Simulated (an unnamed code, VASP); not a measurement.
**SnC2: VASP beside the unnamed code**

Wanted: the spread between two codes on one cell, functional and k mesh. The cell is invented: As first built, before any earlier steps moved the atoms (in the runner's words): it takes the CaC2 structure with some of its atoms replaced by other elements, volume scaled by an estimate. It may not be a known or stable phase. The cell is taken from a series of VASP runs on this material, whose earlier steps may have relaxed, scaled or displaced it; both programs get it as it stands. Other levels of theory on this material are compared in a session of their own.

Program: the unnamed code. Level of theory: plane waves, with VASP 6.6.1 beside it; band structure at RPBE, band structure at PBE, spin-orbit coupling and band structure at r2SCAN, spin-orbit coupling. Results are calculated unless marked as measured.

### Step 1. Set-up

It takes space group R-3m (No. 166, trigonal). Conventional cell: a = 3.476 Å, b = 3.476 Å, c = 11.752 Å, α = 90.00°, β = 90.00°, γ = 120.00°. Nearest to Sn lie 6 C at 2.39 Å. C has 1 C at 1.33 Å and 3 Sn at 2.39 Å nearest. As first built, before any earlier steps moved the atoms (in the runner's words): sites of the CaC2 structure (space group 166) filled with other elements, volume scaled by an estimate. Farther neighbours are not listed.

Coordinates:

```cif
data_structure
_symmetry_space_group_name_H-M 'P 1'
_symmetry_Int_Tables_number 1
_cell_length_a 4.4014
_cell_length_b 4.4014
_cell_length_c 4.4014
_cell_angle_alpha 46.518
_cell_angle_beta 46.518
_cell_angle_gamma 46.518
_cell_volume 40.99
loop_
_atom_site_label
_atom_site_type_symbol
_atom_site_fract_x
_atom_site_fract_y
_atom_site_fract_z
_atom_site_occupancy
Sn1 Sn 0.00000 0.00000 0.00000 1
C2 C 0.55640 0.55640 0.55640 1
C3 C 0.44360 0.44360 0.44360 1
```

### Step 2. VASP: band structure, RPBE

A single point gives forces, pressure and levels at one fixed geometry, so differences don't come from the geometry; what else differs is listed under the comparison.

Lines of VASP's logs that name or quote its potential files are left out.

Contents of INCAR:

```
SYSTEM = SnC2
PREC = Accurate
ENCUT = 520
EDIFF = 1E-06
NELM = 100
ISMEAR = 0
SIGMA = 0.02
LREAL = .FALSE.
ALGO = Normal
GGA = RP
LORBIT = 11
LWAVE = .FALSE.
LCHARG = .FALSE.
KPAR = 4
```

Contents of POSCAR:

```
SnC2
1.0
    1.7380881437      1.0034856749      3.9172199619
   -1.7380881437      1.0034856749      3.9172199619
    0.0000000000     -2.0069713498      3.9172199619
Sn C
1 2
Direct
    0.0000000000      0.0000000000      0.0000000000
    0.5564020805      0.5564020805      0.5564020805
    0.4435979195      0.4435979195      0.4435979195
```

Contents of KPOINTS:

```
Automatic mesh
0
Gamma
5 5 5
0 0 0
```

Contents of KPOINTS_OPT:

```
Line mode
16
Line-mode
Reciprocal
  0.00000000   0.00000000   0.00000000 GAMMA
  0.50000000   0.00000000   0.00000000 L

  0.50000000   0.00000000   0.00000000 L
  0.50000000   0.21041638  -0.21041638 B1

  0.78958362   0.50000000   0.21041638 B
  0.50000000   0.50000000   0.50000000 Z

  0.50000000   0.50000000   0.50000000 Z
  0.00000000   0.00000000   0.00000000 GAMMA

  0.00000000   0.00000000   0.00000000 GAMMA
  0.35520819   0.00000000  -0.35520819 X

  0.64479181   0.35520819   0.00000000 Q
  0.50000000   0.50000000   0.00000000 F

  0.50000000   0.50000000   0.00000000 F
  0.64479181   0.64479181   0.21041638 P1

  0.64479181   0.64479181   0.21041638 P1
  0.50000000   0.50000000   0.50000000 Z

  0.50000000   0.00000000   0.00000000 L
  0.78958362   0.35520819   0.35520819 P
```

PAW data sets: Sn_d and C (PBE family, release 64).

Run with:

```console
$ mpirun -np 4 vasp_std
```

Numbers of over 12 decimals in the logs are rounded to 6 here.

Log:

```text
[banner, memory and clock lines left out]
running    4 mpi-ranks, on    1 nodes
 distrk:  each k-point on    1 cores,    4 groups
 distr:  one band on    1 cores,    1 groups

 POSCAR found type information on POSCAR SnC
 POSCAR found :  2 types and       3 ions
|                                                                             |
|               ----> ADVICE to this user running VASP <----                  |
|                                                                             |
|     You enforced a specific xc type in the INCAR file but a different       |
|     [... a line on the potential file left out ...]
|     I HOPE YOU KNOW WHAT YOU ARE DOING!                                     |
|                                                                             |

 LDA part: xc-table for (Slater+PW92), standard interpolation
 POSCAR, INCAR and KPOINTS ok, starting setup
 FFT: planning ... GRIDC
 FFT: planning ... GRID_SOFT
 FFT: planning ... GRID
 WAVECAR not read
 entering main loop
       N       E                     dE             d eps       ncg     rms          rms(c)
DAV:   1     0.155485414915E+03    0.15549E+03   -0.11631E+04   570   0.204E+03
DAV:   2    -0.637091182483E+01   -0.16186E+03   -0.15965E+03   633   0.441E+02
DAV:   3    -0.200400186543E+02   -0.13669E+02   -0.13584E+02   745   0.112E+02
DAV:   4    -0.203705590665E+02   -0.33054E+00   -0.33038E+00   647   0.192E+01
DAV:   5    -0.203814537913E+02   -0.10895E-01   -0.10894E-01   860   0.332E+00    0.773E+00
DAV:   6    -0.181590176547E+02    0.22224E+01   -0.65571E+00   787   0.256E+01    0.363E+00
DAV:   7    -0.181113160932E+02    0.47702E-01   -0.84484E-01   759   0.586E+00    0.176E+00
DAV:   8    -0.181122505896E+02   -0.93450E-03   -0.64729E-02   710   0.307E+00    0.351E-01
DAV:   9    -0.181132444104E+02   -0.99382E-03   -0.87867E-03   726   0.101E+00    0.991E-02
DAV:  10    -0.181135983982E+02   -0.35399E-03   -0.12125E-03   710   0.362E-01    0.477E-02
DAV:  11    -0.181136975407E+02   -0.99143E-04   -0.18267E-04   731   0.131E-01    0.168E-02
DAV:  12    -0.181137115776E+02   -0.14037E-04   -0.30506E-05   654   0.680E-02    0.505E-03
DAV:  13    -0.181137118480E+02   -0.27042E-06   -0.23346E-06   720   0.153E-02
   1 F= -.18113712E+02 E0= -.18113503E+02  d E =-.417235E-03
 Start KPOINTS_OPT (optional k-point list driver)
k-point batch [1-19\144]
       N       E                     dE             ncg
DAV:   1     0.871268192128E+03   -0.71909E+04      584
DAV:   2    -0.205864292161E+04   -0.29299E+04      619
DAV:   3    -0.231744607729E+04   -0.25880E+03      689
DAV:   4    -0.232441474294E+04   -0.69687E+01      675
DAV:   5    -0.232462054307E+04   -0.20580E+00      811
DAV:   6    -0.232462563710E+04   -0.50940E-02      766
DAV:   7    -0.232462574726E+04   -0.11016E-03      841
DAV:   8    -0.232462574805E+04   -0.78540E-06      609
[...]
k-point batch [134-144\144]
       N       E                     dE             ncg
DAV:   1     0.578961920361E+04   -0.87480E+04      330
DAV:   2     0.413915973844E+04   -0.16505E+04      407
DAV:   3     0.402779475918E+04   -0.11136E+03      407
DAV:   4     0.402533982432E+04   -0.24549E+01      400
DAV:   5     0.402525376580E+04   -0.86059E-01      438
DAV:   6     0.402524961751E+04   -0.41483E-02      471
DAV:   7     0.402524959422E+04   -0.23284E-04      459
DAV:   8     0.402524959390E+04   -0.31891E-06      326
```

From OUTCAR (step 2):

```text
ion  position               nearest neighbor table
   1  0.000  0.000  0.000-   2 2.39   2 2.39   3 2.39   3 2.39   2 2.39   3 2.39
   2  0.556  0.556  0.556-   3 1.33   1 2.39   1 2.39   1 2.39
   3  0.444  0.444  0.444-   2 1.33   1 2.39   1 2.39   1 2.39

  LATTYP: Found a trigonal (rhomboedric) cell.
 ALAT       =     4.4014254651
 COS(alpha) =     0.6881204519

 Subroutine GETGRP returns: Found 12 space group operations
 (whereof 12 operations were pure point group operations)

The static configuration has the point symmetry D_3d.

 Found     19 irreducible k-points:

   k-points           NKPTS =     19   k-points in BZ     NKDIM =     19   number of bands    NBANDS=     15

   dimension x,y,z NGX =    36 NGY =   36 NGZ =   36
   dimension x,y,z NGXF=    72 NGYF=   72 NGZF=   72

   ENCUT  =  520.0 eV  38.22 Ry    6.18 a.u.   8.18  8.18  8.18*2*pi/ulx,y,z

   NELECT =      22.0000    total number of electrons

 k-points in reciprocal lattice and weights: Automatic mesh
   0.00000000  0.00000000  0.00000000       0.008
   0.20000000  0.00000000  0.00000000       0.048
   0.40000000 -0.00000000 -0.00000000       0.048
   0.20000000  0.20000000  0.00000000       0.048
   0.40000000  0.20000000 -0.00000000       0.096
  -0.40000000  0.20000000  0.00000000       0.096
  -0.20000000  0.20000000  0.00000000       0.048
   0.40000000  0.40000000 -0.00000000       0.048
  -0.40000000  0.40000000  0.00000000       0.048
[...]
0.40000000  0.40000000  0.40000000       0.016
  -0.40000000  0.40000000  0.40000000       0.048

 average (electrostatic) potential at core
       1 -99.6720       2 -47.4762       3 -47.4762

 E-fermi :   7.1454

 k-point     1 :       0.0000    0.0000    0.0000
  band No.  band energies     occupation
    ...
      6      -8.0806      2.00000
      7      -1.1131      2.00000
      8       0.5169      2.00000
      9       4.8347      2.00000
     10       4.8347      2.00000
     11      10.6524      0.00000
     12      10.6524      0.00000
     13      10.9728      0.00000
     14      12.8843      0.00000
     15      14.4706      0.00000

 k-point     2 :       0.2000    0.0000    0.0000
  band No.  band energies     occupation
    ...
      6      -7.6989      2.00000
      7      -1.2710      2.00000
      8       1.1495      2.00000
      9       3.7378      2.00000
     10       4.7992      2.00000
     11       8.4606      0.00000
     12       9.1063      0.00000
     13      10.4735      0.00000
     14      13.2420      0.00000
     15      15.7026      0.00000

 k-point     3 :       0.4000   -0.0000   -0.0000
  band No.  band energies     occupation
    ...
      7      -1.3844      2.00000
      8       1.8025      2.00000
      9       2.2467      2.00000
     10       4.8335      2.00000
     11       6.9060      2.00000
     12       7.4914      0.00000
     13       9.1037      0.00000
     14      12.5055      0.00000
     15      15.4163      0.00000

  Total        0.5080381      0.5080381      1.3281930      0.0000000     -0.0000000      0.0000000
  in kB       19.8561327     19.8561333     51.9110222      0.0000000     -0.0000000      0.0000000
  external PRESSURE =      30.5410961 kB  Pullay stress =       0.0000000 kB

  energy-cutoff  :      520.00
  volume of cell :       40.99
      direct lattice vectors                 reciprocal lattice vectors
     1.738088144  1.003485675  3.917219962     0.287672407  0.166087739  0.085094362
    -1.738088144  1.003485675  3.917219962    -0.287672407  0.166087739  0.085094362
     0.000000000 -2.006971350  3.917219962     0.000000000 -0.332175478  0.085094362

 POSITION                                       TOTAL-FORCE (eV/Angst)
 -----------------------------------------------------------------------------------
      0.00000      0.00000      0.00000         0.000000     -0.000000     -0.000000
      0.00000      0.00000      6.53865         0.000000      0.000000      0.051011
      0.00000      0.00000      5.21301         0.000000      0.000000     -0.051011
 -----------------------------------------------------------------------------------
    total drift:                               -0.000000     -0.000000     -0.000000

  FREE ENERGIE OF THE ION-ELECTRON SYSTEM (eV)
  ---------------------------------------------------
  free  energy   TOTEN  =       -18.1137118480 eV

  energy  without entropy=      -18.1132946134  energy(sigma->0) =      -18.11350323

 total charge
# of ion       s       p       d       tot
------------------------------------------
    1        1.157   0.975  10.104  12.236
    2        0.909   1.555   0.000   2.463
    3        0.909   1.555   0.000   2.463
--------------------------------------------------
tot          2.975   4.085  10.104  17.163

[... 3 further parts left out ...]
```

At this level the cell is under a pressure of 3.1 GPa, so at these settings it is away from equilibrium.

### Step 3. The unnamed code: band structure, RPBE

The unnamed code runs on its default PAW (the set named soft_2) files.

The same cell, functional, mesh and smearing now go to the unnamed code, which takes its cutoff from its data sets.

Contents of input.yaml:

```yaml
crystal:
  lattice:
    - [1.7380881437, 1.0034856749, 3.9172199619]
    - [-1.7380881437, 1.0034856749, 3.9172199619]
    - [0.0, -2.0069713498, 3.9172199619]
  atoms:
    - { symbol: Sn, position: [0.0, 0.0, 0.0] }
    - { symbol: C, position: [0.5564020805, 0.5564020805, 0.5564020805] }
    - { symbol: C, position: [0.4435979195, 0.4435979195, 0.4435979195] }
hamiltonian:
  xc: rpbe
  pseudopotentials: { kind: paw }
kpoints:
  mp_grid: { grid: [5, 5, 5] }
  band_path:
    path:
      - [0.0, 0.0, 0.0]
      - [0.13333, 0.0, 0.0]
      - [0.3, 0.0, 0.0]
      - [0.46667, 0.0, 0.0]
      - [0.5, 0.04208, -0.04208]
      - [0.5, 0.11222, -0.11222]
      - [0.5, 0.18236, -0.18236]
      - [0.75097, 0.5, 0.24903]
      - [0.65444, 0.5, 0.34556]
      - [0.55792, 0.5, 0.44208]
      - [0.46667, 0.46667, 0.46667]
      - [0.3, 0.3, 0.3]
      - [0.13333, 0.13333, 0.13333]
      - [0.0, 0.0, 0.0]
      - [0.1184, 0.0, -0.1184]
      - [0.21312, 0.0, -0.21312]
      - [0.33153, 0.0, -0.33153]
      - [0.61583, 0.38417, 0.0]
      - [0.56757, 0.43243, 0.0]
      - [0.51931, 0.48069, 0.0]
      - [0.51931, 0.51931, 0.02806]
      - [0.56757, 0.56757, 0.09819]
      - [0.61583, 0.61583, 0.16833]
      - [0.63514, 0.63514, 0.22972]
      - [0.58688, 0.58688, 0.32625]
      - [0.53861, 0.53861, 0.42278]
      - [0.5, 0.0, 0.0]
      - [0.59653, 0.1184, 0.1184]
      - [0.69306, 0.23681, 0.23681]
      - [0.78958, 0.35521, 0.35521]
    npoints: 1
scf:
  occupations: { method: gaussian, width: 0.02 }
  n_extra_bands: 7
output:
  forces: true
  stress: true
  eigenvalues: true
  write_density: true
  write_potential: true
  elf: true
  volumetric_format: npy
```

Run with:

```console
$ dft run input.yaml --threads 2 --pin off --max-ram 4608MiB --backend cpu --events-out ev --progress --plain --runs-dir out
```

Log:

```text
scf.n_extra_bands = 7 over 11 filled bands (N_el = 22.0): the run solves 18 bands
Engine: dft, aarch64-unknown-linux-gnu
Pseudopotentials: kind: paw
Pseudopotential: Sn, paw, valence charge 14, recommended cutoff 420 eV (normal), Sn.paw
Pseudopotential: C, paw, valence charge 4, recommended cutoff 420 eV (normal), C.paw
Functional definition: RPBE
  parameter kappa = 0.804
  parameter beta = 0.066725
  exchange = rpbe_x(kappa = kappa, mu = beta*pi^2/3)
  correlation = pbe_c(beta = beta)
Crystal: 3 atoms, lattice volume = 40.993 Å³
Basis set: ecut = 420 eV, 793 PW (Γ), exchange–correlation on 60×60×60 points (8 copies of the dense FFT grid, shifted against one another)
Bands: 18, of which v1, the nominal top of the filled ones, is band 11 counted from 1 (10 counted from 0)
Symmetry: 12 space group operations
Space group: R-3m (ITA 166), of the structure as read, at distance tolerance 3.4e-5 Å
k-points: 19 of 125
Non-local potential: Sn, projectors of the file, l = 0: 2, l = 1: 2, l = 2: 2, l = 3: 2
Non-local potential: C, projectors of the file, l = 0: 2, l = 1: 2, l = 2: 1
PAW form: soft (Blöchl's): semilocal exchange-correlation on the pseudo side does not see the compensation charge
PAW frozen core: Sn, regenerated for the run's functional, and the local potential with it (the file was generated under x = pbe(κ = 0.804, μ = 0.219515), c = pbe(β = 0.066725))
PAW frozen core: C, regenerated for the run's functional, and the local potential with it (the file was generated under x = pbe(κ = 0.804, μ = 0.219515), c = pbe(β = 0.066725))
PAW one-centre angular grid: Sn, 590 points (default); XC on 64 Gauss nodes
PAW one-centre angular grid: C, 110 points (default); XC on 64 Gauss nodes
Initial density: superposition of atomic densities (neutral atoms: chi_scale 0, normalization atom), corrected by the library's trained network
Initial wavefunctions: pseudopotential atomic-orbital guess
Functional: x = rpbe, c = pbe(β = 0.066725)
SCF iter   1: F=—  HF=-6534.277134 eV  |F-HF|=—  |Δ(HF+E_count)|=         —  Δρ=3.59e-3  dr2=5.51e-3  ethr=1.77e-3  ⟨swp⟩=6.0  Hψ=1872  notcnv=0
preconditioner: auto → none  [insulator: Δε(μ)=0.376 eV  Ē_g=20.151 eV  σ=0.020 eV  W_gap=0.92  n_scr=14 (ndim 8)  ℏωp=27.2 eV  f_vac=0.001  D(μ)=2.08/eV (n_scr^D=20)  ε∞_Penn≈2.8]
SCF iter   2: F=—  HF=-6534.277709 eV  |F-HF|=—  |Δ(HF+E_count)|=   5.75e-4  Δρ=1.72e-3  dr2=1.26e-3  ethr=2.51e-5  ⟨swp⟩=2.1  Hψ=781  notcnv=0  defer=38
SCF iter   3: F=—  HF=-6534.278263 eV  |F-HF|=—  |Δ(HF+E_count)|=   5.54e-4  Δρ=4.01e-4  dr2=4.26e-5  ethr=5.74e-6  ⟨swp⟩=2.1  Hψ=478  notcnv=0  defer=38
SCF iter   4: F=—  HF=-6534.278269 eV  |F-HF|=—  |Δ(HF+E_count)|=   6.31e-6  Δρ=8.97e-5  dr2=1.62e-6  ethr=1.94e-7  ⟨swp⟩=2.0  Hψ=497  notcnv=0  defer=38
iter 5 did not close the SCF: its close was put off for the readings that it lacked (scf_convergence_deferred on its scf_iter line)
SCF iter   5: F=-6534.278272 eV  HF=-6534.278272 eV  |F-HF|=2.42e-8  |Δ(HF+E_count)|=   2.56e-6  Δρ=1.55e-5  dr2=5.63e-8  ethr=7.35e-9  ⟨swp⟩=2.0  Hψ=510  notcnv=0  defer=38
SCF iter   6: F=-6534.278272 eV  HF=-6534.278272 eV  |F-HF|=2.25e-9  |Δ(HF+E_count)|=   5.62e-8  Δρ=1.86e-6  dr2=7.63e-10  ethr=2.56e-10  ⟨swp⟩=10.1  Hψ=2213  notcnv=0
SCF 1 converged in 6 iterations: F = -6534.278272 eV  dr2 = 7.63e-10
  greatest PAW one-centre occupation: 0.992 electrons in one spin orbital (limit 2), on the Sn atom at site 0 (counted from 0), in its partial waves of l = 2
NSCF: frozen V_eff on 30 k-points
SCF converged after 6 iterations
Free energy (F): -6534.278272 eV
Harris-Foulkes:  -6534.278272 eV  (|F-HF|=2.25e-9)
Internal energy: -6534.277855 eV  (E = F + TS)
E sigma→0 (E₀):  -6534.278063 eV
Entropy (-TS):   -0.000417 eV (-0.139 meV/atom)
Fermi energy:    9.970841 eV
--- Per-component energies (eV) ---
  E_band       = -65.178848
  E_kinetic    = 359.982415
  E_local      = -1026.705282  (includes V_loc(G=0)·N_el)
  E_nonlocal   = 21.719615
  E_hartree    = 581.324577
  E_xc         = -477.281709
  E_vxc        = -211.785812  (∫ρ·V_xc dr)
  E_paw        = -4347.244024  (= ΣΔE_a)
  E_vpaw       = -371.039507  (= ΣTr[D̂ρ^β])
  E_aug_tail   = 0.000012  (compensation charges beyond the density's cutoff)
  E_ewald      = -1646.070107
  E_core_change = -0.003351  (= ΣΔE_core)
  E_smearing   = -0.000417  (= −TS)
  E_closure    = 0.000000  (closes the sum)
  Σ components = -6534.278272   (vs F -6534.278272, Δ=0.00e0)
--- Forces (eV/Å), atoms counted from 1 ---
  atom   1  Sn    -0.00000000     0.00000000     0.00000000
  atom   2  C      0.00000000     0.00000000    -0.07110821
  atom   3  C     -0.00000000    -0.00000000     0.07110821
  max |Σ_I F_I| component: 4.18e-30 eV/Å
--- Stress (GPa, compression-positive) ---
        2.054847      -0.000000      -0.000000
       -0.000000       2.054847       0.000000
       -0.000000       0.000000       4.458705
  P = ⅓ Tr σ = 2.8561 GPa (28.561 kbar)
--- Band table (eV; the first three rows and the last of 19) ---
  k-point 0: bands = [... 7 lower, 3.3366, 7.6678, 7.6678, 13.4832, 13.4832, 13.7866, 15.7090, 17.2954, ... 3 higher]
  k-point 1: bands = [... 7 lower, 3.9667, 6.5631, 7.6322, 11.2892, 11.9349, 13.2953, 16.0660, 18.5267, ... 3 higher]
  k-point 2: bands = [... 7 lower, 4.6097, 5.0689, 7.6666, 9.7316, 10.3183, 11.9340, 15.3306, 18.2366, ... 3 higher]
  k-point 18: bands = [... 7 lower, 5.8993, 7.2694, 7.4747, 9.9214, 12.4195, 14.4250, 15.7792, 16.0785, ... 3 higher]
```

The job ended after 0.87 s (2 threads of Arm Neoverse V2, shared host; peak memory 0.29 GiB; 1.5 s of CPU time).

### Step 4. Comparison

Known differences besides the potentials themselves: the cutoff is 420 eV in the unnamed code and 520 eV in VASP; the unnamed code makes its cores anew for this functional, VASP keeps those of its PBE data sets; VASP leaves aspherical gradient terms in its spheres out (LASPH is not set), the unnamed code keeps them. Total energies have different zeros and are not compared.

Both answers:

| quantity | unnamed code | VASP | difference |
| --- | --- | --- | --- |
| pressure (GPa) | 2.86 | 3.05 | -0.20 |
| pressure without the unnamed code's Pulay correction (GPa) | 2.59 | 3.05 | -0.47 |

Forces (eV/Å; atoms numbered as in POSCAR):

| atom | unnamed code x, y, z | VASP x, y, z |
| --- | --- | --- |
| Sn1 | 0.000, 0.000, 0.000 | 0.000, 0.000, 0.000 |
| C2 | 0.000, 0.000, -0.071 | 0.000, 0.000, 0.051 |
| C3 | 0.000, 0.000, 0.071 | 0.000, 0.000, -0.051 |

The forces differ by 58 meV/Å r.m.s., which is 239.4 % of the r.m.s. force of 0.02 eV/Å (both taken over all components). Levels from 3 eV below to 2 eV above the Fermi level differ by 9 meV r.m.s. and 26 meV at most; each VASP level is matched to the nearest of the unnamed code, which flatters the figure a little. The unnamed code's pressure holds a Pulay correction of 0.27 GPa; VASP's holds none.

### Step 5. Further runs

Further runs change the set-up of one program: the unnamed code's method, potentials or start, or VASP's data sets, cutoff or form of LDA. The table gives the unnamed code less VASP for each quantity, since a change that brings one quantity closer may part another.

| run | r.m.s. force difference (meV/Å) | pressure (GPa) | pressure without the unnamed code's Pulay correction (GPa) |
| --- | --- | --- | --- |
| as above | 58 | -0.20 | -0.47 |
| cores kept as stored | 62 | -0.22 | -0.49 |
| unnamed code's larger PAW set (cutoff 800 eV) | 60 | -0.22 | -0.28 |
| norm-conserving potentials (cutoff 1116 eV) | 183 | -1.1 |  |

Wall times of the further runs, in the table's order: the unnamed code 0.82 s, the unnamed code 2.4 s and the unnamed code 2.6 s, on 2 threads of Arm Neoverse V2, shared host.

(Part 1 of 2 ends here.)

[Lines on the potential files, build, host, timing and source positions are cut from VASP's logs without a mark.]

[Logs are printed without paths, hosts, clocks, repeated set-up lines and the standing remarks that a program may print on its own settings, such as how far it seeks lower states.]

[Hosts, paths, dates, database ids (printed as entryN), source tags and the programs' standing remarks are cut or masked in the printed files.]
